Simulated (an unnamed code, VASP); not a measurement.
# EuO in two plane-wave programs

One calculation is typed for both programs; each brings its own data sets and cutoff. How far apart do they land? The cell comes out of the VASP series on this material, whose earlier steps may have relaxed, scaled or displaced it; both programs get it as it stands.

Main program and level: unnamed code; plane waves, with VASP 6.6.1 beside it; band structure at PBEsol, DFT+U and single point at PBEsol, DFT+U.

## Step 1: Set-up

It takes space group Fm-3m (No. 225, cubic). Conventional cell: a = 5.072 Å, b = 5.072 Å, c = 5.072 Å, α = 90.00°, β = 90.00°, γ = 90.00°. Nearest to Eu lie 6 O at 2.54 Å. Nearest to O lie 6 Eu at 2.54 Å. Farther neighbours and most contacts between anions are not listed.

Structure file:

```xyz
2
Lattice="0.0000 2.5360 2.5360 2.5360 0.0000 2.5360 2.5360 2.5360 0.0000" Properties=species:S:1:pos:R:3 pbc="T T T"
Eu    0.0000    0.0000    0.0000
O     2.5360    2.5360    2.5360
```

## Step 2: VASP: band structure, PBEsol, DFT+U

The same path points are solved in both programs, so levels can be compared one by one.

Lines of VASP's logs that name or quote its potential files are left out.

The input, INCAR:

```
SYSTEM = EuO
PREC = Accurate
ENCUT = 520
EDIFF = 1E-06
NELM = 150
ISMEAR = 0
SIGMA = 0.05
LREAL = .FALSE.
ALGO = Normal
GGA = PS
NBANDS = 28
ISPIN = 2
MAGMOM = 6.728 -0.104
LDAU = .TRUE.
LDAUTYPE = 2
LDAUL = 3 -1
LDAUU = 6 0
LDAUJ = 0 0
LDAUPRINT = 1
LASPH = .TRUE.
LMAXMIX = 6
AMIX = 0.2
BMIX = 1E-04
AMIX_MAG = 0.8
BMIX_MAG = 1E-04
LORBIT = 11
LWAVE = .FALSE.
LCHARG = .FALSE.
KPAR = 4
```

The input, POSCAR:

```
EuO
1.0
    0.0000000000      2.5359563305      2.5359563305
    2.5359563305      0.0000000000      2.5359563305
    2.5359563305      2.5359563305      0.0000000000
Eu O
1 1
Direct
    0.0000000000      0.0000000000      0.0000000000
    0.5000000000      0.5000000000      0.5000000000
```

The input, KPOINTS:

```
Automatic mesh
0
Gamma
8 8 8
0 0 0
```

The input, KPOINTS_OPT:

```
Line mode
16
Line-mode
Reciprocal
  0.00000000   0.00000000   0.00000000 GAMMA
  0.50000000   0.00000000   0.50000000 X

  0.50000000   0.00000000   0.50000000 X
  0.50000000   0.25000000   0.75000000 W

  0.50000000   0.25000000   0.75000000 W
  0.37500000   0.37500000   0.75000000 K

  0.37500000   0.37500000   0.75000000 K
  0.00000000   0.00000000   0.00000000 GAMMA

  0.00000000   0.00000000   0.00000000 GAMMA
  0.50000000   0.50000000   0.50000000 L

  0.50000000   0.50000000   0.50000000 L
  0.62500000   0.25000000   0.62500000 U

  0.62500000   0.25000000   0.62500000 U
  0.50000000   0.25000000   0.75000000 W

  0.50000000   0.25000000   0.75000000 W
  0.50000000   0.50000000   0.50000000 L

  0.50000000   0.50000000   0.50000000 L
  0.37500000   0.37500000   0.75000000 K

  0.62500000   0.25000000   0.62500000 U
  0.50000000   0.00000000   0.50000000 X
```

Potentials, in the order of the species: Eu and O (PBE family, release 64).

Run with:

```sh
> mpirun -np 4 vasp_std
```

Numbers of over 12 decimals in the logs are rounded to 6 here.

What it wrote:

```text
[banner, memory and clock lines left out]
running    4 mpi-ranks, on    1 nodes
 distrk:  each k-point on    1 cores,    4 groups
 distr:  one band on    1 cores,    1 groups

 POSCAR found type information on POSCAR EuO
 POSCAR found :  2 types and       2 ions
|                                                                             |
|               ----> ADVICE to this user running VASP <----                  |
|                                                                             |
|     You enforced a specific xc type in the INCAR file but a different       |
|     [... a line on the potential file left out ...]
|     I HOPE YOU KNOW WHAT YOU ARE DOING!                                     |
|                                                                             |

 LDA part: xc-table for (Slater+PW92), standard interpolation
 POSCAR, INCAR and KPOINTS ok, starting setup
 FFT: planning ... GRIDC
 FFT: planning ... GRID_SOFT
 FFT: planning ... GRID
 WAVECAR not read
 entering main loop
       N       E                     dE             d eps       ncg     rms          rms(c)
DAV:   1     0.160293104586E+03    0.16029E+03   -0.80006E+03  4776   0.379E+03
DAV:   2     0.318038240690E+01   -0.15711E+03   -0.13437E+03  4568   0.425E+02
DAV:   3    -0.142678339853E+02   -0.17448E+02   -0.16914E+02  4460   0.988E+01
DAV:   4    -0.167748487486E+02   -0.25070E+01   -0.24806E+01  6228   0.225E+01
DAV:   5    -0.168312322134E+02   -0.56383E-01   -0.56348E-01  4768   0.500E+00    0.320E+01
DAV:   6    -0.219022281624E+02   -0.50710E+01   -0.38267E+00  4804   0.274E+01    0.215E+01
DAV:   7    -0.218793709280E+02    0.22857E-01   -0.72695E-01  4828   0.113E+01    0.163E+01
DAV:   8    -0.217695476692E+02    0.10982E+00   -0.41153E-01  5008   0.129E+01    0.130E+01
DAV:   9    -0.217676395559E+02    0.19081E-02   -0.50826E-02  5492   0.242E+00    0.907E+00
DAV:  10    -0.217633520095E+02    0.42875E-02   -0.14900E-02  5268   0.165E+00    0.398E+00
DAV:  11    -0.217657281404E+02   -0.23761E-02   -0.40433E-03  5064   0.798E-01    0.169E+00
DAV:  12    -0.217649684018E+02    0.75974E-03   -0.53035E-03  4948   0.134E+00    0.305E-01
DAV:  13    -0.217649759672E+02   -0.75654E-05   -0.24750E-04  5616   0.107E-01    0.395E-01
DAV:  14    -0.217649685147E+02    0.74525E-05   -0.12163E-05  5044   0.296E-02    0.353E-01
DAV:  15    -0.217649359706E+02    0.32544E-04   -0.22406E-05  4872   0.512E-02    0.824E-02
DAV:  16    -0.217649393518E+02   -0.33812E-05   -0.13594E-05  5388   0.740E-02    0.151E-01
DAV:  17    -0.217649401251E+02   -0.77323E-06   -0.57784E-06  4768   0.291E-02
   1 F= -.21764940E+02 E0= -.21764871E+02  d E =-.137338E-03  mag=     7.0000
 Start KPOINTS_OPT (optional k-point list driver)
k-point batch [1-29\160]
       N       E                     dE             ncg
DAV:   1     0.722571568355E+03   -0.18895E+05     4772
DAV:   2    -0.349345668313E+04   -0.42160E+04     4496
DAV:   3    -0.393734870211E+04   -0.44389E+03     4524
DAV:   4    -0.398470828737E+04   -0.47360E+02     6296
DAV:   5    -0.398625938582E+04   -0.15511E+01     5028
DAV:   6    -0.398634569045E+04   -0.86305E-01     5288
DAV:   7    -0.398635155912E+04   -0.58687E-02     4876
DAV:   8    -0.398635170243E+04   -0.14331E-03     5268
DAV:   9    -0.398635170721E+04   -0.47774E-05     3732
DAV:  10    -0.398635170741E+04   -0.19874E-06     2568
[...]
k-point batch [146-160\160]
       N       E                     dE             ncg
DAV:   1     0.123659175031E+05   -0.13636E+05     2464
DAV:   2     0.102559584618E+05   -0.21100E+04     2384
DAV:   3     0.100257277575E+05   -0.23023E+03     2416
DAV:   4     0.100015827666E+05   -0.24145E+02     3196
```

OUTCAR, selected parts (step 2):

```text
ion  position               nearest neighbor table
   1  0.000  0.000  0.000-   2 2.54   2 2.54   2 2.54   2 2.54   2 2.54   2 2.54
   2  0.500  0.500  0.500-   1 2.54   1 2.54   1 2.54   1 2.54   1 2.54   1 2.54

  LATTYP: Found a face centered cubic cell.
 ALAT       =     5.0719126610

 Subroutine GETGRP returns: Found 48 space group operations
 (whereof 48 operations were pure point group operations)

The static configuration has the point symmetry O_h .

 Found     29 irreducible k-points:

   k-points           NKPTS =     29   k-points in BZ     NKDIM =     29   number of bands    NBANDS=     28

   dimension x,y,z NGX =    28 NGY =   28 NGZ =   28
   dimension x,y,z NGXF=    56 NGYF=   56 NGZF=   56

   ENCUT  =  520.0 eV  38.22 Ry    6.18 a.u.   6.67  6.67  6.67*2*pi/ulx,y,z

   NELECT =      23.0000    total number of electrons

 k-points in reciprocal lattice and weights: Automatic mesh
   0.00000000  0.00000000  0.00000000       0.002
   0.12500000  0.00000000  0.00000000       0.016
   0.25000000  0.00000000  0.00000000       0.016
   0.37500000  0.00000000  0.00000000       0.016
   0.50000000  0.00000000  0.00000000       0.008
   0.12500000  0.12500000  0.00000000       0.012
   0.25000000  0.12500000  0.00000000       0.047
   0.37500000  0.12500000  0.00000000       0.047
   0.50000000  0.12500000  0.00000000       0.047
[...]
-0.37500000  0.50000000  0.12500000       0.023
  -0.25000000  0.50000000  0.25000000       0.012

atom =   1  type =  1  l = 3

 onsite density matrix

spin component  1

  0.9701 -0.0000 -0.0023 -0.0000 -0.0000  0.0000 -0.0000
 -0.0000  0.9572 -0.0000 -0.0000  0.0000 -0.0000 -0.0000
 -0.0023 -0.0000  0.9713  0.0000  0.0000 -0.0000 -0.0000
 -0.0000 -0.0000  0.0000  0.9684 -0.0000  0.0000 -0.0000
 -0.0000  0.0000  0.0000 -0.0000  0.9713  0.0000  0.0023
  0.0000 -0.0000 -0.0000  0.0000  0.0000  0.9731 -0.0000
 -0.0000 -0.0000 -0.0000 -0.0000  0.0023 -0.0000  0.9701

spin component  2

  0.0038 -0.0000  0.0018 -0.0000  0.0000 -0.0000  0.0000
 -0.0000  0.0000  0.0000  0.0000 -0.0000  0.0000  0.0000
  0.0018  0.0000  0.0029 -0.0000  0.0000  0.0000 -0.0000
 -0.0000  0.0000 -0.0000  0.0052  0.0000  0.0000 -0.0000
  0.0000 -0.0000  0.0000  0.0000  0.0029  0.0000 -0.0018
 -0.0000  0.0000  0.0000  0.0000  0.0000  0.0015  0.0000
  0.0000  0.0000 -0.0000 -0.0000 -0.0018  0.0000  0.0038

 occupancies and eigenvectors

  o =  0.0000  v =  0.0000  0.0000  0.0000  0.0000  0.0000  0.0000  0.0000  0.0000  1.0000 -0.0000 -0.0000 -0.0000 -0.0000 -0.0000      0.0000  0.0000  0.0000  0.0000  0.0000  0.0000  0.0000  0.0000  0.0000  0.0000  0.0000  0.0000  0.0000  0.0000
  o =  0.0015  v =  0.0000  0.0000  0.0000  0.0000  0.0000  0.0000  0.0000 -0.0057  0.0000  0.0073  0.0000  0.7905  0.0000  0.6123      0.0000  0.0000  0.0000  0.0000  0.0000  0.0000  0.0000  0.0000  0.0000  0.0000  0.0000  0.0000  0.0000  0.0000
  o =  0.0015  v =  0.0000  0.0000  0.0000  0.0000  0.0000  0.0000  0.0000 -0.6123  0.0000  0.7904  0.0000 -0.0073 -0.0152 -0.0057      0.0000  0.0000  0.0000  0.0000  0.0000  0.0000  0.0000  0.0000  0.0000  0.0000  0.0000  0.0000  0.0000  0.0000
  o =  0.0015  v =  0.0000  0.0000  0.0000  0.0000  0.0000  0.0000  0.0000 -0.0093  0.0000  0.0120 -0.0000 -0.0001  0.9999 -0.0001      0.0000  0.0000  0.0000  0.0000  0.0000  0.0000  0.0000  0.0000  0.0000  0.0000  0.0000  0.0000  0.0000  0.0000
  o =  0.0052  v =  0.0000  0.0000  0.0000  0.0000  0.0000  0.0000  0.0000  0.0009  0.0000  0.0007  1.0000 -0.0006  0.0000  0.0008      0.0000  0.0000  0.0000  0.0000  0.0000  0.0000  0.0000  0.0000  0.0000  0.0000  0.0000  0.0000  0.0000  0.0000
  o =  0.0052  v =  0.0000  0.0000  0.0000  0.0000  0.0000  0.0000  0.0000 -0.0184 -0.0000 -0.0142  0.0010  0.6122  0.0000 -0.7904      0.0000  0.0000  0.0000  0.0000  0.0000  0.0000  0.0000  0.0000  0.0000  0.0000  0.0000  0.0000  0.0000  0.0000
  o =  0.0052  v =  0.0000  0.0000  0.0000  0.0000  0.0000  0.0000  0.0000 -0.7904 -0.0000 -0.6122  0.0011 -0.0142 -0.0000  0.0184      0.0000  0.0000  0.0000  0.0000  0.0000  0.0000  0.0000  0.0000  0.0000  0.0000  0.0000  0.0000  0.0000  0.0000
  o =  0.9572  v = -0.0000  1.0000 -0.0000  0.0000 -0.0000  0.0000  0.0000  0.0000  0.0000  0.0000  0.0000  0.0000  0.0000  0.0000      0.0000  0.0000  0.0000  0.0000  0.0000  0.0000  0.0000  0.0000  0.0000  0.0000  0.0000  0.0000  0.0000  0.0000
  o =  0.9684  v = -0.0081  0.0000 -0.0063 -0.9840  0.1088  0.0000 -0.1404  0.0000  0.0000  0.0000  0.0000  0.0000  0.0000  0.0000      0.0000  0.0000  0.0000  0.0000  0.0000  0.0000  0.0000  0.0000  0.0000  0.0000  0.0000  0.0000  0.0000  0.0000
  o =  0.9684  v =  0.7905  0.0000  0.6123 -0.0117 -0.0041  0.0000  0.0053  0.0000  0.0000  0.0000  0.0000  0.0000  0.0000  0.0000      0.0000  0.0000  0.0000  0.0000  0.0000  0.0000  0.0000  0.0000  0.0000  0.0000  0.0000  0.0000  0.0000  0.0000
  o =  0.9684  v =  0.0069  0.0000  0.0053  0.1776  0.6026 -0.0000 -0.7780  0.0000  0.0000  0.0000  0.0000  0.0000  0.0000  0.0000      0.0000  0.0000  0.0000  0.0000  0.0000  0.0000  0.0000  0.0000  0.0000  0.0000  0.0000  0.0000  0.0000  0.0000
  o =  0.9731  v = -0.0230 -0.0000  0.0298  0.0000 -0.3676  0.8845 -0.2847  0.0000  0.0000  0.0000  0.0000  0.0000  0.0000  0.0000      0.0000  0.0000  0.0000  0.0000  0.0000  0.0000  0.0000  0.0000  0.0000  0.0000  0.0000  0.0000  0.0000  0.0000
  o =  0.9731  v =  0.6119 -0.0000 -0.7900 -0.0000 -0.0138  0.0333 -0.0107  0.0000  0.0000  0.0000  0.0000  0.0000  0.0000  0.0000      0.0000  0.0000  0.0000  0.0000  0.0000  0.0000  0.0000  0.0000  0.0000  0.0000  0.0000  0.0000  0.0000  0.0000
  o =  0.9731  v =  0.0000 -0.0000  0.0000  0.0000 -0.6998 -0.4653 -0.5421  0.0000  0.0000  0.0000  0.0000  0.0000  0.0000  0.0000      0.0000  0.0000  0.0000  0.0000  0.0000  0.0000  0.0000  0.0000  0.0000  0.0000  0.0000  0.0000  0.0000  0.0000

 average (electrostatic) potential at core
       1 -36.4234       2 -71.2268

 E-fermi :   3.7975

 spin component 1
 k-point     1 :       0.0000    0.0000    0.0000
  band No.  band energies     occupation
    ...
      8       0.6041      1.00000
      9       2.9305      1.00000
     10       3.2833      1.00000
     11       3.2833      1.00000
     12       3.2833      1.00000
     13       3.8291      0.18533
     14       3.8291      0.18533
     15       3.8291      0.18533
     16       4.6900      0.00000
     17       6.5825      0.00000
    ...

 k-point     2 :       0.1250    0.0000    0.0000
  band No.  band energies     occupation
    ...
     11       3.2321      1.00000
     12       3.2846      1.00000
     13       3.6185      1.00000
     14       3.6845      0.99930
     15       3.6845      0.99930
     16       5.5153      0.00000
     17       6.5786      0.00000
     18       6.9548      0.00000
     19       6.9548      0.00000
     20       9.4592      0.00000
    ...

 k-point     3 :       0.2500    0.0000    0.0000
  band No.  band energies     occupation
    ...
     11       3.1326      1.00000
     12       3.2879      1.00000
     13       3.3969      1.00000
     14       3.4461      1.00000
     15       3.4461      1.00000
     16       6.7231      0.00000
     17       7.2054      0.00000
     18       7.9077      0.00000
     19       7.9077      0.00000
     20      10.6828      0.00000
    ...

 k-point     4 :       0.3750    0.0000    0.0000
  band No.  band energies     occupation
    ...
     11       3.0523      1.00000
     12       3.2913      1.00000
     13       3.2989      1.00000
     14       3.2989      1.00000
     15       3.3083      1.00000
     16       7.0707      0.00000
     17       8.9762      0.00000
     18       9.0128      0.00000
     19       9.0128      0.00000
     20      12.1355      0.00000
    ...

 k-point     5 :       0.5000    0.0000    0.0000
  band No.  band energies     occupation
    ...
     11       3.0302      1.00000
     12       3.2547      1.00000
     13       3.2547      1.00000
     14       3.2926      1.00000
     15       3.3005      1.00000
     16       7.2840      0.00000
     17       9.5399      0.00000
     18       9.5399      0.00000
     19       9.8400      0.00000
     20      13.0672      0.00000
    ...

 k-point     6 :       0.1250    0.1250    0.0000
  band No.  band energies     occupation
    ...
     11       3.2349      1.00000
     12       3.2440      1.00000
     13       3.5349      1.00000
     14       3.7377      0.95466
     15       3.7377      0.95466
     16       5.5318      0.00000
     17       5.9593      0.00000
     18       7.3728      0.00000
     19       7.3728      0.00000
     20       9.1980      0.00000
    ...

  Total       -0.0203223     -0.0203223     -0.0203223     -0.0000000      0.0000000     -0.0000000
  in kB       -0.9982258     -0.9982258     -0.9982258     -0.0000000      0.0000000     -0.0000000
  external PRESSURE =      -0.9982258 kB  Pullay stress =       0.0000000 kB

  energy-cutoff  :      520.00
  volume of cell :       32.62
      direct lattice vectors                 reciprocal lattice vectors
     0.000000000  2.535956330  2.535956330    -0.197164278  0.197164278  0.197164278
     2.535956330  0.000000000  2.535956330     0.197164278 -0.197164278  0.197164278
     2.535956330  2.535956330  0.000000000     0.197164278  0.197164278 -0.197164278

 POSITION                                       TOTAL-FORCE (eV/Angst)
 -----------------------------------------------------------------------------------
      0.00000      0.00000      0.00000         0.000000      0.000000      0.000000
      2.53596      2.53596      2.53596         0.000000      0.000000     -0.000000
 -----------------------------------------------------------------------------------
    total drift:                                0.000000      0.000000      0.000000

  FREE ENERGIE OF THE ION-ELECTRON SYSTEM (eV)
  ---------------------------------------------------
  free  energy   TOTEN  =       -21.7649401251 eV

  energy  without entropy=      -21.7648027866  energy(sigma->0) =      -21.76487146

 total charge
# of ion       s       p       d       f       tot
--------------------------------------------------
    1        2.031   5.773   0.338   6.793  14.934
    2        1.551   3.398   0.000   0.000   4.950
--------------------------------------------------
tot          3.582   9.171   0.338   6.793  19.884

 magnetization (x)
# of ion       s       p       d       f       tot
--------------------------------------------------
    1       -0.011  -0.099   0.084   6.755   6.729
    2       -0.006  -0.098   0.000   0.000  -0.104
--------------------------------------------------
tot         -0.017  -0.197   0.084   6.755   6.624

[... 6 further parts left out ...]
```

The cell holds one magnetic atom, so no antiferromagnetic order fits into it.

(Continued in part 2 of 3.)

[Lines on the potential files, build, host, timing and source positions are cut from VASP's logs without a mark.]

[Logs are printed without paths, hosts, clocks, repeated set-up lines and the standing remarks that a program may print on its own settings, such as how far it seeks lower states.]

[Hosts, paths, dates, database ids (printed as entryN), source tags and the programs' standing remarks are cut or masked in the printed files.]
